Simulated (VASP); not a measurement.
# LaSb2Au (P4/nmm) in VASP: further runs

LaSb2Au is run at these levels: r2SCAN; tasks: single point.

Everything below comes from runs of VASP 6.6.1. Logs are shortened: lines on timing, memory, paths and dates and some standing lists are left out, and cuts for length are marked.

## 1. The cell of the first run

It takes space group P4/nmm (No. 129, tetragonal). The conventional cell has a = 4.499 Å, b = 4.499 Å, c = 10.688 Å, α = 90.00°, β = 90.00°, γ = 90.00°. Within 4.5 Å of La (site symmetry 4mm) lie 9 Sb at 3.32 to 4.48 Å and 4 Au at 3.52 Å and 4 La at 4.50 Å. Sb (site symmetry 4mm) has 4 Au at 2.86 Å and 4 La at 3.32 Å within 3.8 Å. Within 4.3 Å of Sb (site symmetry -4m2) lie 8 Sb at 3.18 to 4.22 Å and 4 La at 3.46 Å. Au (site symmetry -4m2) has 4 Sb at 2.86 Å and 4 Au at 3.18 Å and 4 La at 3.52 Å within 3.8 Å.

## 2. Single point, r2SCAN

POSCAR

```
LaSb2Au
1.0
    4.4991888200      0.0000000000      0.0000000000
    0.0000000000      4.4991888200      0.0000000000
    0.0000000000      0.0000000000     10.6875222900
La Sb Au
2 4 2
Direct
    0.5000000000      0.0000000000      0.7464874734
    0.0000000000      0.5000000000      0.2535125266
    0.5000000000      0.0000000000      0.1657881437
    0.0000000000      0.5000000000      0.8342118563
    0.0000000000      0.0000000000      0.5000000000
    0.5000000000      0.5000000000      0.5000000000
    0.0000000000      0.0000000000      0.0000000000
    0.5000000000      0.5000000000      0.0000000000
```

INCAR.step1

```
PREC = Accurate ; ENCUT = 550
ISMEAR = -1 ; SIGMA = 0.1
LREAL = F ; LASPH = T
NELM = 200 ; NBANDS = 42
GGA = PE ; ALGO = Normal
EDIFF = 1E-5 ; LWAVE = T
LCHARG = F ; GGA_COMPAT = F
LMAXMIX = 6
```

INCAR.step2

```
PREC = Accurate ; ENCUT = 550
EDIFF = 1E-6 ; ISMEAR = -1
SIGMA = 0.1 ; LREAL = F
LASPH = T ; NELM = 200
ALGO = Normal ; ISIF = 2
LWAVE = F ; LCHARG = F
METAGGA = R2SCAN ; LMIXTAU = T
NBANDS = 42 ; ISTART = 1
GGA_COMPAT = F ; LMAXMIX = 6
```

KPOINTS

```
Automatic mesh
0
Gamma
  8 8 4
```

Potentials or basis: VASP PAW PBE potentials, release 64 (La, Sb, Au).

Run with:

```
> cat potpaw_PBE.64/La/POTCAR potpaw_PBE.64/Sb/POTCAR potpaw_PBE.64/Au/POTCAR > POTCAR
> cp INCAR.step1 INCAR
> mpirun -np 1 vasp_std > vasp.out
> cp INCAR.step2 INCAR
> mpirun -np 1 vasp_std > vasp.out
```

OUTCAR:

```text
PREC = Accurate
   ENCUT = 550
   EDIFF = 1E-6
   ISMEAR = -1
   LREAL = F
   LASPH = T
   NELM = 200
   ISIF = 2
   METAGGA = R2SCAN
   ISTART = 1

 ion  position               nearest neighbor table
   1  0.500  0.000  0.746-   4 3.32   4 3.32   4 3.32   4 3.32   6 3.46   6 3.46   5 3.46   5 3.46
                             7 3.52   8 3.52   7 3.52   8 3.52
   2  0.000  0.500  0.254-   3 3.32   3 3.32   3 3.32   3 3.32   5 3.46   6 3.46   6 3.46   5 3.46
                             7 3.52   8 3.52   8 3.52   7 3.52
   3  0.500  0.000  0.166-   7 2.86   8 2.86   8 2.86   7 2.86   2 3.32   2 3.32   2 3.32   2 3.32

   4  0.000  0.500  0.834-   7 2.86   8 2.86   7 2.86   8 2.86   1 3.32   1 3.32   1 3.32   1 3.32

   5  0.000  0.000  0.500-   6 3.18   6 3.18   6 3.18   6 3.18   2 3.46   1 3.46   1 3.46   2 3.46

   6  0.500  0.500  0.500-   5 3.18   5 3.18   5 3.18   5 3.18   2 3.46   2 3.46   1 3.46   1 3.46

   7  0.000  0.000  0.000-   3 2.86   4 2.86   4 2.86   3 2.86   8 3.18   8 3.18   8 3.18   8 3.18
                             1 3.52   2 3.52   2 3.52   1 3.52
   8  0.500  0.500  0.000-   3 2.86   4 2.86   3 2.86   4 2.86   7 3.18   7 3.18   7 3.18   7 3.18
                             2 3.52   1 3.52   2 3.52   1 3.52

  LATTYP: Found a simple tetragonal cell.
 ALAT       =     4.4991888200
 C/A-ratio  =     2.3754331542

  Lattice vectors:

 A1 = (   4.4991888200,   0.0000000000,   0.0000000000)
 A2 = (   0.0000000000,   4.4991888200,   0.0000000000)
 A3 = (   0.0000000000,   0.0000000000,  10.6875222900)

Analysis of symmetry for initial positions (statically):
=====================================================================
 Subroutine PRICEL returns:
 Original cell was already a primitive cell.

 Routine SETGRP: Setting up the symmetry group for a
 simple tetragonal supercell.

 Subroutine GETGRP returns: Found 16 space group operations
 (whereof  8 operations were pure point group operations)
 out of a pool of 16 trial point group operations.

The static configuration has the point symmetry D_2d.
 The point group associated with its full space group is D_4h.

Analysis of symmetry for dynamics (positions and initial velocities):
=====================================================================
 Subroutine PRICEL returns:
 Original cell was already a primitive cell.

 Routine SETGRP: Setting up the symmetry group for a
 simple tetragonal supercell.

 Subroutine GETGRP returns: Found 16 space group operations
 (whereof  8 operations were pure point group operations)
 out of a pool of 16 trial point group operations.

The dynamic configuration has the point symmetry D_2d.
 The point group associated with its full space group is D_4h.

 Subroutine INISYM returns: Found 16 space group operations
 (whereof  8 operations are pure point group operations),
 and found     1 'primitive' translations

----------------------------------------------------------------------------------------

                                     Primitive cell

  volume of cell :     216.3443

  direct lattice vectors                    reciprocal lattice vectors
     4.499188820  0.000000000  0.000000000     0.222262288  0.000000000  0.000000000
     0.000000000  4.499188820  0.000000000     0.000000000  0.222262288  0.000000000
     0.000000000  0.000000000 10.687522290     0.000000000  0.000000000  0.093567056

  length of vectors
     4.499188820  4.499188820 10.687522290     0.222262288  0.222262288  0.093567056

  position of ions in fractional coordinates (direct lattice)
     0.500000000  0.000000000  0.746487473
     0.000000000  0.500000000  0.253512527
     0.500000000  0.000000000  0.165788144
     0.000000000  0.500000000  0.834211856
     0.000000000  0.000000000  0.500000000
     0.500000000  0.500000000  0.500000000
     0.000000000  0.000000000  0.000000000
     0.500000000  0.500000000  0.000000000

  ion indices of the primitive-cell ions
   primitive index   ion index
                 1           1
                 2           2
                 3           3
                 4           4
                 5           5
                 6           6
                 7           7
                 8           8

----------------------------------------------------------------------------------------

 KPOINTS: Automatic mesh

Automatic generation of k-mesh.
 Grid dimensions read from file:
 generate k-points for:    8    8    4

 Generating k-lattice:

  Cartesian coordinates                     Fractional coordinates (reciprocal lattice)
     0.027782786  0.000000000  0.000000000     0.125000000  0.000000000  0.000000000
     0.000000000  0.027782786  0.000000000     0.000000000  0.125000000  0.000000000
     0.000000000  0.000000000  0.023391764     0.000000000  0.000000000  0.250000000

  Length of vectors
     0.027782786  0.027782786  0.023391764

  Shift w.r.t. Gamma in fractional coordinates (k-lattice)
     0.000000000  0.000000000  0.000000000

 Subroutine IBZKPT returns following result:
 ===========================================

 Found     45 irreducible k-points:

 Following reciprocal coordinates:
            Coordinates               Weight
  0.000000  0.000000  0.000000      1.000000
  0.125000  0.000000  0.000000      4.000000
  0.250000  0.000000  0.000000      4.000000
  0.375000  0.000000  0.000000      4.000000
  0.500000  0.000000  0.000000      2.000000
  0.125000  0.125000  0.000000      4.000000
[... 16 lines left out ...]
  0.375000  0.125000  0.250000     16.000000
  0.500000  0.125000  0.250000      8.000000
 [... further k-points ...]
   k-points           NKPTS =     45   k-points in BZ     NKDIM =     45   number of bands    NBANDS=     42
   number of dos      NEDOS =    301   number of ions     NIONS =      8
   total plane-waves  NPLWV = 108864
   dimension x,y,z NGX =    36 NGY =   36 NGZ =   84
   dimension x,y,z NGXF=    72 NGYF=   72 NGZF=  168
   ions per type =               2   4   2
   NGX,Y,Z   is equivalent  to a cutoff of  13.30, 13.30, 13.07 a.u.
   NGXF,Y,Z  is equivalent  to a cutoff of  26.60, 26.60, 26.13 a.u.
 SYSTEM =  unknown system
   PREC   = accura    normal or accurate (medium, high low for compatibility)
   ISTART =      1    job   : 0-new  1-cont  2-samecut
   ICHARG =      0    charge: 1-file 2-atom 10-const
   ISPIN  =      1    spin polarized calculation?
   LNONCOLLINEAR =      F non collinear calculations
   LSORBIT =      F    spin-orbit coupling
   LASPH  =      T    aspherical Exc in radial PAW
   ENCUT  =  550.0 eV  40.42 Ry    6.36 a.u.   8.60  8.60 20.44*2*pi/ulx,y,z
   NELM   =    200;   NELMIN=  2; NELMDL=  0     # of ELM steps
   EDIFF  = 0.1E-05   stopping-criterion for ELM
   LREAL  =      F    real-space projection
   EDIFFG = 0.1E-04   stopping-criterion for IOM
   NSW    =      0    number of steps for IOM
   IBRION =     -1    ionic relax: 0-MD 1-quasi-New 2-CG
   NFREE  =      0    steps in history (QN), initial steepest desc. (CG)
   ISIF   =      2    stress and relaxation
   ISYM   =      2    0-nonsym 1-usesym 2-fastsym
   POTIM  = 0.5000    time-step for ionic-motion
   TEBEG  =    0.0;   TEEND  =   0.0 temperature during run
   PSTRESS=    0.0 pullay stress
   NELECT =      64.0000    total number of electrons
   NUPDOWN=      -1.0000    fix difference up-down
   EMIN   =  10.00;   EMAX   =-10.00  energy-range for DOS
   EFERMI =   0.00;   METHOD = LEGACY
   ISMEAR =    -1;   SIGMA  =   0.10  broadening in eV -4-tet -1-fermi 0-gaus
   EFERMI_NEDOS =   21; number of points for ismear=-14 and -15
   IALGO  =     38    algorithm
   IMIX   =      4    mixing-type and parameters
     AMIX     =   0.40;   BMIX     =  1.00
     AMIX_MAG =   1.60;   BMIX_MAG =  1.00
  volume/ion in A,a.u.               =      27.04       182.50
  Fermi-wavevector in a.u.,A,eV,Ry     =   1.090820  2.061350 16.189406  1.189888
  Thomas-Fermi vector in A             =   2.227052
   LORBIT       =      0    0 simple, 1 ext, 2 COOP (PROOUT), +10 PAW based schemes
   METAGGA = R2SCAN    functional components
   LHFCALC =     F    Hartree Fock is set to
   AEXX    =    0.0000 exact exchange contribution
   IVDW    =     0    specifies the selected vdW correction
   LEPSILON=     F    determine dielectric tensor
   LRPA    =     F    only Hartree local field effects (RPA)
 non-spin polarized calculation
  energy-cutoff  :      550.00
  volume of cell :      216.34
 maximum number of plane-waves:      6382
 NGX is ok and might be reduce to    36
   NGX = 17   NGY = 17   NGZ = 41

 number of electron      64.0000005 magnetization

 Free energy of the ion-electron system (eV)
  ---------------------------------------------------
  ext. energy  EPLUGINS =         0.00000000
  ---------------------------------------------------
  free energy    TOTEN  =      -270.45684394 eV

  energy without entropy =     -270.37843769  energy(sigma->0) =     -270.41764082

 E-fermi :   8.1270     XC(G=0): -10.8982

 val. band max:        8.1096611281   @ k =   0.1250   0.1250   0.0000
 cond. band min:       8.1317250777   @ k =   0.1250   0.0000   0.0000
 fundamental gap:      0.0220639497
 Fermi energy:         8.1269694922

 k-point     1 :       0.0000    0.0000    0.0000
  band No.  band energies     occupation
      1     -25.8693      2.00000
      2     -25.8685      2.00000
      3      -9.2959      2.00000
      4      -9.2172      2.00000
      5      -9.1295      2.00000
      6      -9.1295      2.00000
[... 34 lines left out ...]
     41      10.3978      0.00000
     42      10.3989      0.00000

 k-point     2 :       0.1250    0.0000    0.0000
  band No.  band energies     occupation
      1     -25.8680      2.00000
      2     -25.8672      2.00000
      3      -9.2861      2.00000
      4      -9.2148      2.00000
      5      -9.1641      2.00000
      6      -9.1636      2.00000
[... 979 lines left out ...]
     41      10.4525      0.00000
     42      10.5009      0.00000

 k-point    24 :       0.5000    0.1250    0.2500
  band No.  band energies     occupation
      1     -25.8591      2.00000
      2     -25.8591      2.00000
      3      -9.3523      2.00000
      4      -9.3523      2.00000
      5      -9.2046      2.00000
      6      -9.2046      2.00000
[... 34 lines left out ...]
     41      10.4717      0.00000
     42      10.4779      0.00000

 [... further k-points ...]

------------------------ aborting loop because EDIFF is reached ----------------------------------------

  FORCE on cell =-STRESS in cart. coord.  units (eV):
  Direction    XX          YY          ZZ          XY          YZ          ZX
  --------------------------------------------------------------------------------------
  -------------------------------------------------------------------------------------
  Total       -2.2297712     -2.2297712     -1.5180876      0.0000000      0.0000000      0.0000000
  in kB      -16.5129785    -16.5129785    -11.2424752      0.0000000      0.0000000      0.0000000
  external PRESSURE =     -14.7561441 kB  Pullay stress =       0.0000000 kB

 VOLUME and BASIS-vectors are now :
 -----------------------------------------------------------------------------
  energy-cutoff  :      550.00
  volume of cell :      216.34
      direct lattice vectors                 reciprocal lattice vectors
     4.499188820  0.000000000  0.000000000     0.222262288  0.000000000  0.000000000
     0.000000000  4.499188820  0.000000000     0.000000000  0.222262288  0.000000000
     0.000000000  0.000000000 10.687522290     0.000000000  0.000000000  0.093567056

 POSITION                                       TOTAL-FORCE (eV/Angst)
 -----------------------------------------------------------------------------------
      2.24959      0.00000      7.97810         0.000000     -0.000000     -0.003409
      0.00000      2.24959      2.70942        -0.000000      0.000000      0.003409
      2.24959      0.00000      1.77186        -0.000000     -0.000000     -0.000397
      0.00000      2.24959      8.91566        -0.000000      0.000000      0.000397
      0.00000      0.00000      5.34376        -0.000000      0.000000      0.000000
      2.24959      2.24959      5.34376         0.000000     -0.000000      0.000000
      0.00000      0.00000      0.00000        -0.000000      0.000000      0.000000
      2.24959      2.24959      0.00000         0.000000     -0.000000      0.000000
 -----------------------------------------------------------------------------------
    total drift:                                0.000000      0.000000     -0.000000

  FREE ENERGIE OF THE ION-ELECTRON SYSTEM (eV)
  ---------------------------------------------------
  free  energy   TOTEN  =      -270.4568439402 eV

  energy  without entropy=     -270.3784376942  energy(sigma->0) =     -270.41764082
```

It took 20 min on 1 thread of Oxide Virtual Turin-like, shared host; peak memory 0.63 GiB.

What came out:

```
Free energy            : -270.4568 eV
Pressure               : -1.5 GPa
Largest force          : 0.003 eV/Å
Band gap on the k mesh : zero (bands 32 and 33 overlap by 0.84 eV)
```

Forces on the atoms (eV/Å):
```
La   0.000  0.000 -0.003
La   0.000  0.000  0.003
Sb   0.000  0.000  0.000
Sb   0.000  0.000  0.000
Sb   0.000  0.000  0.000
Sb   0.000  0.000  0.000
Au   0.000  0.000  0.000
Au   0.000  0.000  0.000
```

Stress tensor (GPa, compression positive):
```
-1.65  0.00  0.00
 0.00 -1.65  0.00
 0.00  0.00 -1.12
```

Caveat: the PAW data sets were made with another functional, which shifts forces and pressure a little; spin-orbit coupling is left out, which moves the levels of the heavy elements.

## 3. Single point, r2SCAN

This run uses another cell than the first one, of 27.57 Å³/atom.

POSCAR

```
LaSb2Au
1.0
    4.5284051500      0.0000000000      0.0000000000
    0.0000000000      4.5284051500      0.0000000000
    0.0000000000      0.0000000000     10.7569237300
La Sb Au
2 4 2
Direct
    0.5000000000      0.0000000000      0.7468817665
    0.0000000000      0.5000000000      0.2531182335
    0.5000000000      0.0000000000      0.1642784009
    0.0000000000      0.5000000000      0.8357215991
    0.0000000000      0.0000000000      0.5000000000
    0.5000000000      0.5000000000      0.5000000000
    0.0000000000      0.0000000000      0.0000000000
    0.5000000000      0.5000000000      0.0000000000
```

INCAR.step1

```
SYSTEM = LaSb2Au
  PREC = Accurate
  ENCUT = 550
  ISMEAR = -1
  SIGMA = 0.1
  LREAL = .FALSE.
  LASPH = .TRUE.
  NELM = 200
  NBANDS = 42
  GGA = PE
  ALGO = Normal
  EDIFF = 1E-5
  LWAVE = .TRUE.
  LCHARG = .FALSE.
  GGA_COMPAT = .FALSE.
  LMAXMIX = 6
```

INCAR.step2

```
SYSTEM = LaSb2Au
  PREC = Accurate
  ENCUT = 550
  EDIFF = 1E-6
  ISMEAR = -1
  SIGMA = 0.1
  LREAL = .FALSE.
  LASPH = .TRUE.
  NELM = 200
  ALGO = Normal
  ISIF = 2
  LWAVE = .FALSE.
  LCHARG = .FALSE.
  METAGGA = R2SCAN
  LMIXTAU = .TRUE.
  NBANDS = 42
  ISTART = 1
  GGA_COMPAT = .FALSE.
  LMAXMIX = 6
```

KPOINTS

```
Automatic mesh
0
G
  8 8 4
  0 0 0
```

Potentials or basis: VASP PAW PBE potentials, release 64 (La, Sb, Au).

Run with:

```
> cat potpaw_PBE.64/La/POTCAR potpaw_PBE.64/Sb/POTCAR potpaw_PBE.64/Au/POTCAR > POTCAR
> cp INCAR.step1 INCAR
> mpirun -np 1 vasp_std > vasp.out
> cp INCAR.step2 INCAR
> mpirun -np 1 vasp_std > vasp.out
```

OUTCAR:

```text
SYSTEM = LaSb2Au
   PREC = Accurate
   ENCUT = 550
   EDIFF = 1E-6
   ISMEAR = -1
   LREAL = .FALSE.
   LASPH = .TRUE.
   NELM = 200
   ISIF = 2
   METAGGA = R2SCAN
   ISTART = 1

 ion  position               nearest neighbor table
   1  0.500  0.000  0.747-   4 3.34   4 3.34   4 3.34   4 3.34   6 3.49   6 3.49   5 3.49   5 3.49
                             7 3.54   8 3.54   7 3.54   8 3.54
   2  0.000  0.500  0.253-   3 3.34   3 3.34   3 3.34   3 3.34   5 3.49   6 3.49   6 3.49   5 3.49
                             7 3.54   8 3.54   8 3.54   7 3.54
   3  0.500  0.000  0.164-   7 2.87   8 2.87   8 2.87   7 2.87   2 3.34   2 3.34   2 3.34   2 3.34
[... 7 lines left out ...]
   7  0.000  0.000  0.000-   3 2.87   4 2.87   4 2.87   3 2.87   8 3.20   8 3.20   8 3.20   8 3.20
[... 1299 lines left out ...]
  external PRESSURE =     -26.7376316 kB  Pullay stress =       0.0000000 kB

 VOLUME and BASIS-vectors are now :
 -----------------------------------------------------------------------------
  energy-cutoff  :      550.00
  volume of cell :      220.59
      direct lattice vectors                 reciprocal lattice vectors
     4.528405150  0.000000000  0.000000000     0.220828298  0.000000000  0.000000000
     0.000000000  4.528405150  0.000000000     0.000000000  0.220828298  0.000000000
     0.000000000  0.000000000 10.756923730     0.000000000  0.000000000  0.092963381

 POSITION                                       TOTAL-FORCE (eV/Angst)
 -----------------------------------------------------------------------------------
      2.26420      0.00000      8.03415         0.000000      0.000000      0.000714
      0.00000      2.26420      2.72277         0.000000     -0.000000     -0.000714
      2.26420      0.00000      1.76713         0.000000      0.000000     -0.004945
      0.00000      2.26420      8.98979         0.000000      0.000000      0.004945
      0.00000      0.00000      5.37846         0.000000      0.000000      0.000000
      2.26420      2.26420      5.37846         0.000000     -0.000000      0.000000
      0.00000      0.00000      0.00000         0.000000      0.000000      0.000000
      2.26420      2.26420      0.00000         0.000000      0.000000      0.000000
 -----------------------------------------------------------------------------------
    total drift:                                0.000000      0.000000     -0.000000

  FREE ENERGIE OF THE ION-ELECTRON SYSTEM (eV)
  ---------------------------------------------------
  free  energy   TOTEN  =      -270.4020751513 eV

  energy  without entropy=     -270.3216998157  energy(sigma->0) =     -270.36188748
```

OSZICAR.step1:

```text
N       E                     dE             d eps       ncg     rms          rms(c)
DAV:   1     0.608601345421E+03    0.60860E+03   -0.23863E+04  3780   0.186E+03
DAV:   2     0.106227291786E+03   -0.50237E+03   -0.46296E+03  4518   0.357E+02
DAV:   3    -0.164368343778E+02   -0.12266E+03   -0.11447E+03  5110   0.177E+02
DAV:   4    -0.382728836547E+02   -0.21836E+02   -0.20040E+02  6994   0.684E+01
DAV:   5    -0.408644363070E+02   -0.25916E+01   -0.24388E+01  7050   0.219E+01    0.115E+01
DAV:   6    -0.391181633878E+02    0.17463E+01   -0.33384E+01  6534   0.331E+01    0.108E+01
DAV:   7    -0.390447364307E+02    0.73427E-01   -0.44069E+00  6384   0.141E+01    0.621E+00
DAV:   8    -0.389941400064E+02    0.50596E-01   -0.15044E+00  6248   0.660E+00    0.162E+00
DAV:   9    -0.389803827483E+02    0.13757E-01   -0.17946E-01  6576   0.298E+00    0.560E-01
DAV:  10    -0.389773933139E+02    0.29894E-02   -0.33881E-02  6232   0.102E+00    0.270E-01
DAV:  11    -0.389775946283E+02   -0.20131E-03   -0.25977E-03  6544   0.292E-01    0.560E-02
DAV:  12    -0.389776037215E+02   -0.90932E-05   -0.55731E-04  6336   0.139E-01    0.200E-02
DAV:  13    -0.389776053669E+02   -0.16454E-05   -0.82803E-05  5520   0.563E-02
   1 F= -.38977605E+02 E0= -.38934005E+02  d E =-.872010E-01
```

It took 53 min on 1 thread of Oxide Virtual Turin-like, shared host; peak memory 0.64 GiB.

What came out:

* Free energy: -270.4021 eV
* Pressure: -2.7 GPa
* Largest force: 0.005 eV/Å
* Band gap on the k mesh: zero (bands 32 and 33 overlap by 0.83 eV)

Forces on the atoms (eV/Å):
```
La   0.000  0.000  0.001
La   0.000  0.000 -0.001
Sb   0.000  0.000 -0.005
Sb   0.000  0.000  0.005
Sb   0.000  0.000  0.000
Sb   0.000  0.000  0.000
Au   0.000  0.000  0.000
Au   0.000  0.000  0.000
```

Caveat: the PAW data sets were made with another functional, which shifts forces and pressure a little; spin-orbit coupling is left out, which moves the levels of the heavy elements.

The gap in the log of VASP goes by the Fermi energy; the results here count the filled bands.